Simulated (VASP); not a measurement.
# RbSr3 (Fm-3m) in VASP: single point with PBEsol

Aim: the single point of RbSr3 with PBEsol.

Everything below comes from runs of VASP 6.6.1. Logs are shortened: lines on timing, memory, paths and dates and some standing lists are left out, and cuts for length are marked.

## Step 1: The cell of the first run

Symmetry: Fm-3m, No. 225, cubic system. The conventional cell has a = 9.930 Å, b = 9.930 Å, c = 9.930 Å, α = 90.00°, β = 90.00°, γ = 90.00°. Rb (site symmetry m-3m) has 14 Sr at 4.30 to 4.96 Å within 5.6 Å. Within 5.6 Å of Sr (site symmetry -43m) lie 4 Rb at 4.30 Å and 10 Sr at 4.30 to 4.96 Å. Sr (site symmetry m-3m) has 8 Sr at 4.30 Å and 6 Rb at 4.96 Å within 5.6 Å.

## Step 2: Single point, PBEsol (Ba replaced by Sr, lengths x 0.958, strained)

File INCAR:

```
SYSTEM = RbSr3
PREC = Accurate
ENCUT = 520
EDIFF = 1E-6
ISMEAR = 0
SIGMA = 0.1
LREAL = .FALSE.
LASPH = .TRUE.
NELM = 100
ALGO = Fast
ISIF = 2
LWAVE = .FALSE.
LCHARG = .FALSE.
GGA = PS
NBANDS = 28
```

File KPOINTS:

```
Automatic mesh
0
G
  8 8 8
  0 0 0
```

File POSCAR:

```
RbSr3
1.0
    0.0000000000      4.9649769081      4.9649769081
    4.9649769081      0.0000000000      4.9649769081
    4.9649769081      4.9649769081      0.0000000000
Rb Sr
1 3
Direct
    0.0000000000      0.0000000000      0.0000000000
    0.2500000000      0.2500000000      0.2500000000
    0.7500000000      0.7500000000      0.7500000000
    0.5000000000      0.5000000000      0.5000000000
```

Potentials or basis: VASP PAW PBE potentials, release 64 (Rb_sv, Sr_sv).

Run with:

```bash
$ cat potpaw_PBE.64/Rb_sv/POTCAR potpaw_PBE.64/Sr_sv/POTCAR > POTCAR
$ mpirun -np 1 vasp_std > vasp.out
```

OUTCAR:

```text
SYSTEM = RbSr3
   PREC = Accurate
   ENCUT = 520
   EDIFF = 1E-6
   ISMEAR = 0
   LREAL = .FALSE.
   LASPH = .TRUE.
   NELM = 100
   ISIF = 2
   GGA = PS

 ion  position               nearest neighbor table
   1  0.000  0.000  0.000-   2 4.30   3 4.30   3 4.30   3 4.30   3 4.30   2 4.30   2 4.30   2 4.30
                             4 4.96   4 4.96   4 4.96   4 4.96   4 4.96   4 4.96
   2  0.250  0.250  0.250-   1 4.30   4 4.30   1 4.30   1 4.30   1 4.30   4 4.30   4 4.30   4 4.30
                             3 4.96   3 4.96   3 4.96   3 4.96   3 4.96   3 4.96
   3  0.750  0.750  0.750-   1 4.30   4 4.30   4 4.30   4 4.30   4 4.30   1 4.30   1 4.30   1 4.30
                             2 4.96   2 4.96   2 4.96   2 4.96   2 4.96   2 4.96
   4  0.500  0.500  0.500-   2 4.30   3 4.30   2 4.30   2 4.30   2 4.30   3 4.30   3 4.30   3 4.30
                             1 4.96   1 4.96   1 4.96   1 4.96   1 4.96   1 4.96

  LATTYP: Found a face centered cubic cell.
 ALAT       =     9.9299538162

  Lattice vectors:

 A1 = (   0.0000000000,   4.9649769081,   4.9649769081)
 A2 = (   4.9649769081,   0.0000000000,   4.9649769081)
 A3 = (   4.9649769081,   4.9649769081,   0.0000000000)

Analysis of symmetry for initial positions (statically):
=====================================================================
 Subroutine PRICEL returns:
 Original cell was already a primitive cell.

 Routine SETGRP: Setting up the symmetry group for a
 face centered cubic supercell.

 Subroutine GETGRP returns: Found 48 space group operations
 (whereof 48 operations were pure point group operations)
 out of a pool of 48 trial point group operations.

The static configuration has the point symmetry O_h .

Analysis of symmetry for dynamics (positions and initial velocities):
=====================================================================
 Subroutine PRICEL returns:
 Original cell was already a primitive cell.

 Routine SETGRP: Setting up the symmetry group for a
 face centered cubic supercell.

 Subroutine GETGRP returns: Found 48 space group operations
 (whereof 48 operations were pure point group operations)
 out of a pool of 48 trial point group operations.

The dynamic configuration has the point symmetry O_h .

 Subroutine INISYM returns: Found 48 space group operations
 (whereof 48 operations are pure point group operations),
 and found     1 'primitive' translations

----------------------------------------------------------------------------------------

                                     Primitive cell

  volume of cell :     244.7832

  direct lattice vectors                    reciprocal lattice vectors
     0.000000000  4.964976908  4.964976908    -0.100705403  0.100705403  0.100705403
     4.964976908  0.000000000  4.964976908     0.100705403 -0.100705403  0.100705403
     4.964976908  4.964976908  0.000000000     0.100705403  0.100705403 -0.100705403

  length of vectors
     7.021537680  7.021537680  7.021537680     0.174426874  0.174426874  0.174426874

  position of ions in fractional coordinates (direct lattice)
     0.000000000  0.000000000  0.000000000
     0.250000000  0.250000000  0.250000000
     0.750000000  0.750000000  0.750000000
     0.500000000  0.500000000  0.500000000

  ion indices of the primitive-cell ions
   primitive index   ion index
                 1           1
                 2           2
                 3           3
                 4           4

----------------------------------------------------------------------------------------

 KPOINTS: Automatic mesh

Automatic generation of k-mesh.
 Grid dimensions read from file:
 generate k-points for:    8    8    8

 Generating k-lattice:

  Cartesian coordinates                     Fractional coordinates (reciprocal lattice)
    -0.012588175  0.012588175  0.012588175     0.125000000  0.000000000  0.000000000
     0.012588175 -0.012588175  0.012588175     0.000000000  0.125000000  0.000000000
     0.012588175  0.012588175 -0.012588175     0.000000000  0.000000000  0.125000000

  Length of vectors
     0.021803359  0.021803359  0.021803359

  Shift w.r.t. Gamma in fractional coordinates (k-lattice)
     0.000000000  0.000000000  0.000000000

 Subroutine IBZKPT returns following result:
 ===========================================

 Found     29 irreducible k-points:

 Following reciprocal coordinates:
            Coordinates               Weight
  0.000000  0.000000  0.000000      1.000000
  0.125000  0.000000  0.000000      8.000000
  0.250000  0.000000  0.000000      8.000000
  0.375000  0.000000  0.000000      8.000000
  0.500000  0.000000  0.000000      4.000000
  0.125000  0.125000  0.000000      6.000000
[... 16 lines left out ...]
  0.500000  0.250000  0.125000     48.000000
 -0.375000  0.250000  0.125000     24.000000
 [... further k-points ...]
   k-points           NKPTS =     29   k-points in BZ     NKDIM =     29   number of bands    NBANDS=     28
   number of dos      NEDOS =    301   number of ions     NIONS =      4
   total plane-waves  NPLWV = 157464
   dimension x,y,z NGX =    54 NGY =   54 NGZ =   54
   dimension x,y,z NGXF=   108 NGYF=  108 NGZF=  108
   ions per type =               1   3
   NGX,Y,Z   is equivalent  to a cutoff of  12.79, 12.79, 12.79 a.u.
   NGXF,Y,Z  is equivalent  to a cutoff of  25.57, 25.57, 25.57 a.u.
 SYSTEM =  RbSr3
   PREC   = accura    normal or accurate (medium, high low for compatibility)
   ISTART =      0    job   : 0-new  1-cont  2-samecut
   ICHARG =      2    charge: 1-file 2-atom 10-const
   ISPIN  =      1    spin polarized calculation?
   LNONCOLLINEAR =      F non collinear calculations
   LSORBIT =      F    spin-orbit coupling
   LASPH  =      T    aspherical Exc in radial PAW
   ENCUT  =  520.0 eV  38.22 Ry    6.18 a.u.  13.06 13.06 13.06*2*pi/ulx,y,z
   NELM   =    100;   NELMIN=  2; NELMDL= -5     # of ELM steps
   EDIFF  = 0.1E-05   stopping-criterion for ELM
   LREAL  =      F    real-space projection
   EDIFFG = 0.1E-04   stopping-criterion for IOM
   NSW    =      0    number of steps for IOM
   IBRION =     -1    ionic relax: 0-MD 1-quasi-New 2-CG
   NFREE  =      0    steps in history (QN), initial steepest desc. (CG)
   ISIF   =      2    stress and relaxation
   ISYM   =      2    0-nonsym 1-usesym 2-fastsym
   POTIM  = 0.5000    time-step for ionic-motion
   TEBEG  =    0.0;   TEEND  =   0.0 temperature during run
   PSTRESS=    0.0 pullay stress
   NELECT =      39.0000    total number of electrons
   NUPDOWN=      -1.0000    fix difference up-down
   EMIN   =  10.00;   EMAX   =-10.00  energy-range for DOS
   EFERMI =   0.00;   METHOD = LEGACY
   ISMEAR =     0;   SIGMA  =   0.10  broadening in eV -4-tet -1-fermi 0-gaus
   EFERMI_NEDOS =   21; number of points for ismear=-14 and -15
   IALGO  =     68    algorithm
   IMIX   =      4    mixing-type and parameters
     AMIX     =   0.40;   BMIX     =  1.00
     AMIX_MAG =   1.60;   BMIX_MAG =  1.00
  volume/ion in A,a.u.               =      61.20       412.97
  Fermi-wavevector in a.u.,A,eV,Ry     =   0.887502  1.677135 10.716752  0.787659
  Thomas-Fermi vector in A             =   2.008808
   LORBIT       =      0    0 simple, 1 ext, 2 COOP (PROOUT), +10 PAW based schemes
   GGA     = PS    functional components
   LHFCALC =     F    Hartree Fock is set to
   AEXX    =    0.0000 exact exchange contribution
   IVDW    =     0    specifies the selected vdW correction
   LEPSILON=     F    determine dielectric tensor
   LRPA    =     F    only Hartree local field effects (RPA)
 non-spin polarized calculation
 RMM-DIIS sequential band-by-band and
 Gauss-broadening in eV      SIGMA  =   0.10
  energy-cutoff  :      520.00
  volume of cell :      244.78
 maximum number of plane-waves:      6620
 NGX is ok and might be reduce to    54
   NGX = 27   NGY = 27   NGZ = 27

 number of electron      39.0000000 magnetization

 Free energy of the ion-electron system (eV)
  ---------------------------------------------------
  ext. energy  EPLUGINS =         0.00000000
  ---------------------------------------------------
  free energy    TOTEN  =        -5.99482340 eV

  energy without entropy =       -5.98163624  energy(sigma->0) =       -5.98822982

 E-fermi :   1.0613     XC(G=0):  -6.9969

 val. band max:        1.0532535475   @ k =   0.3750   0.2500   0.1250
 cond. band min:       1.0750119222   @ k =   0.2500   0.2500   0.0000
 fundamental gap:      0.0217583747
 Fermi energy:         1.0612546058

 k-point     1 :       0.0000    0.0000    0.0000
  band No.  band energies     occupation
      1     -35.9174      2.00000
      2     -35.9158      2.00000
      3     -35.7429      2.00000
      4     -26.8982      2.00000
      5     -17.8997      2.00000
      6     -17.8997      2.00000
[... 20 lines left out ...]
     27       3.5914      0.00000
     28       3.5956      0.00000

 k-point     2 :       0.1250    0.0000    0.0000
  band No.  band energies     occupation
      1     -35.9174      2.00000
      2     -35.9158      2.00000
      3     -35.7429      2.00000
      4     -26.8982      2.00000
      5     -17.9017      2.00000
      6     -17.9000      2.00000
[... 20 lines left out ...]
     27       3.5143      0.00000
     28       3.5409      0.00000

 k-point     3 :       0.2500    0.0000    0.0000
  band No.  band energies     occupation
      1     -35.9171      2.00000
      2     -35.9160      2.00000
      3     -35.7430      2.00000
      4     -26.8982      2.00000
      5     -17.9029      2.00000
      6     -17.9006      2.00000
[... 20 lines left out ...]
     27       3.2505      0.00000
     28       3.2522      0.00000

 k-point     4 :       0.3750    0.0000    0.0000
  band No.  band energies     occupation
      1     -35.9169      2.00000
      2     -35.9162      2.00000
      3     -35.7430      2.00000
      4     -26.8983      2.00000
      5     -17.9012      2.00000
      6     -17.9012      2.00000
[... 578 lines left out ...]
     27       3.1980      0.00000
     28       3.5051      0.00000

 k-point    23 :       0.5000    0.2500    0.1250
  band No.  band energies     occupation
      1     -35.9168      2.00000
      2     -35.9163      2.00000
      3     -35.7430      2.00000
      4     -26.8983      2.00000
      5     -17.9091      2.00000
      6     -17.9028      2.00000
[... 20 lines left out ...]
     27       2.9155      0.00000
     28       3.0610      0.00000

 k-point    24 :      -0.3750    0.2500    0.1250
  band No.  band energies     occupation
      1     -35.9165      2.00000
      2     -35.9165      2.00000
      3     -35.7431      2.00000
      4     -26.8983      2.00000
      5     -17.9091      2.00000
      6     -17.9036      2.00000
[... 20 lines left out ...]
     27       2.6737      0.00000
     28       2.8357      0.00000

 [... further k-points ...]
[... 5 lines left out ...]
  --------------------------------------------------------------------------------------
  -------------------------------------------------------------------------------------
  Total       -0.6901700     -0.6901700     -0.6901700     -0.0000000     -0.0000000     -0.0000000
  in kB       -4.5173628     -4.5173628     -4.5173628     -0.0000000     -0.0000000     -0.0000000
  external PRESSURE =      -4.5173628 kB  Pullay stress =       0.0000000 kB

 VOLUME and BASIS-vectors are now :
 -----------------------------------------------------------------------------
  energy-cutoff  :      520.00
  volume of cell :      244.78
      direct lattice vectors                 reciprocal lattice vectors
     0.000000000  4.964976908  4.964976908    -0.100705403  0.100705403  0.100705403
     4.964976908  0.000000000  4.964976908     0.100705403 -0.100705403  0.100705403
     4.964976908  4.964976908  0.000000000     0.100705403  0.100705403 -0.100705403

 POSITION                                       TOTAL-FORCE (eV/Angst)
 -----------------------------------------------------------------------------------
      0.00000      0.00000      0.00000         0.000000     -0.000000     -0.000000
      2.48249      2.48249      2.48249         0.000000      0.000000      0.000000
      7.44747      7.44747      7.44747        -0.000000     -0.000000     -0.000000
      4.96498      4.96498      4.96498         0.000000     -0.000000      0.000000
 -----------------------------------------------------------------------------------
    total drift:                                0.000000      0.000000     -0.000000

  FREE ENERGIE OF THE ION-ELECTRON SYSTEM (eV)
  ---------------------------------------------------
  free  energy   TOTEN  =        -5.9948234023 eV

  energy  without entropy=       -5.9816362446  energy(sigma->0) =       -5.98822982
```

Wall time 6.8 min (1 thread of AMD EPYC 7R13 (Zen 3), shared host); peak memory 0.47 GiB.

Results:

```
Free energy            : -5.9948 eV
Pressure               : -0.5 GPa
Band gap on the k mesh : zero (an odd number of electrons rules out a gap without spin polarisation)
```

Caveat: the cell differs from its parent crystal (Ba replaced by Sr, lengths x 0.958, strained); the PAW data sets were made with another functional, which shifts forces and pressure a little.
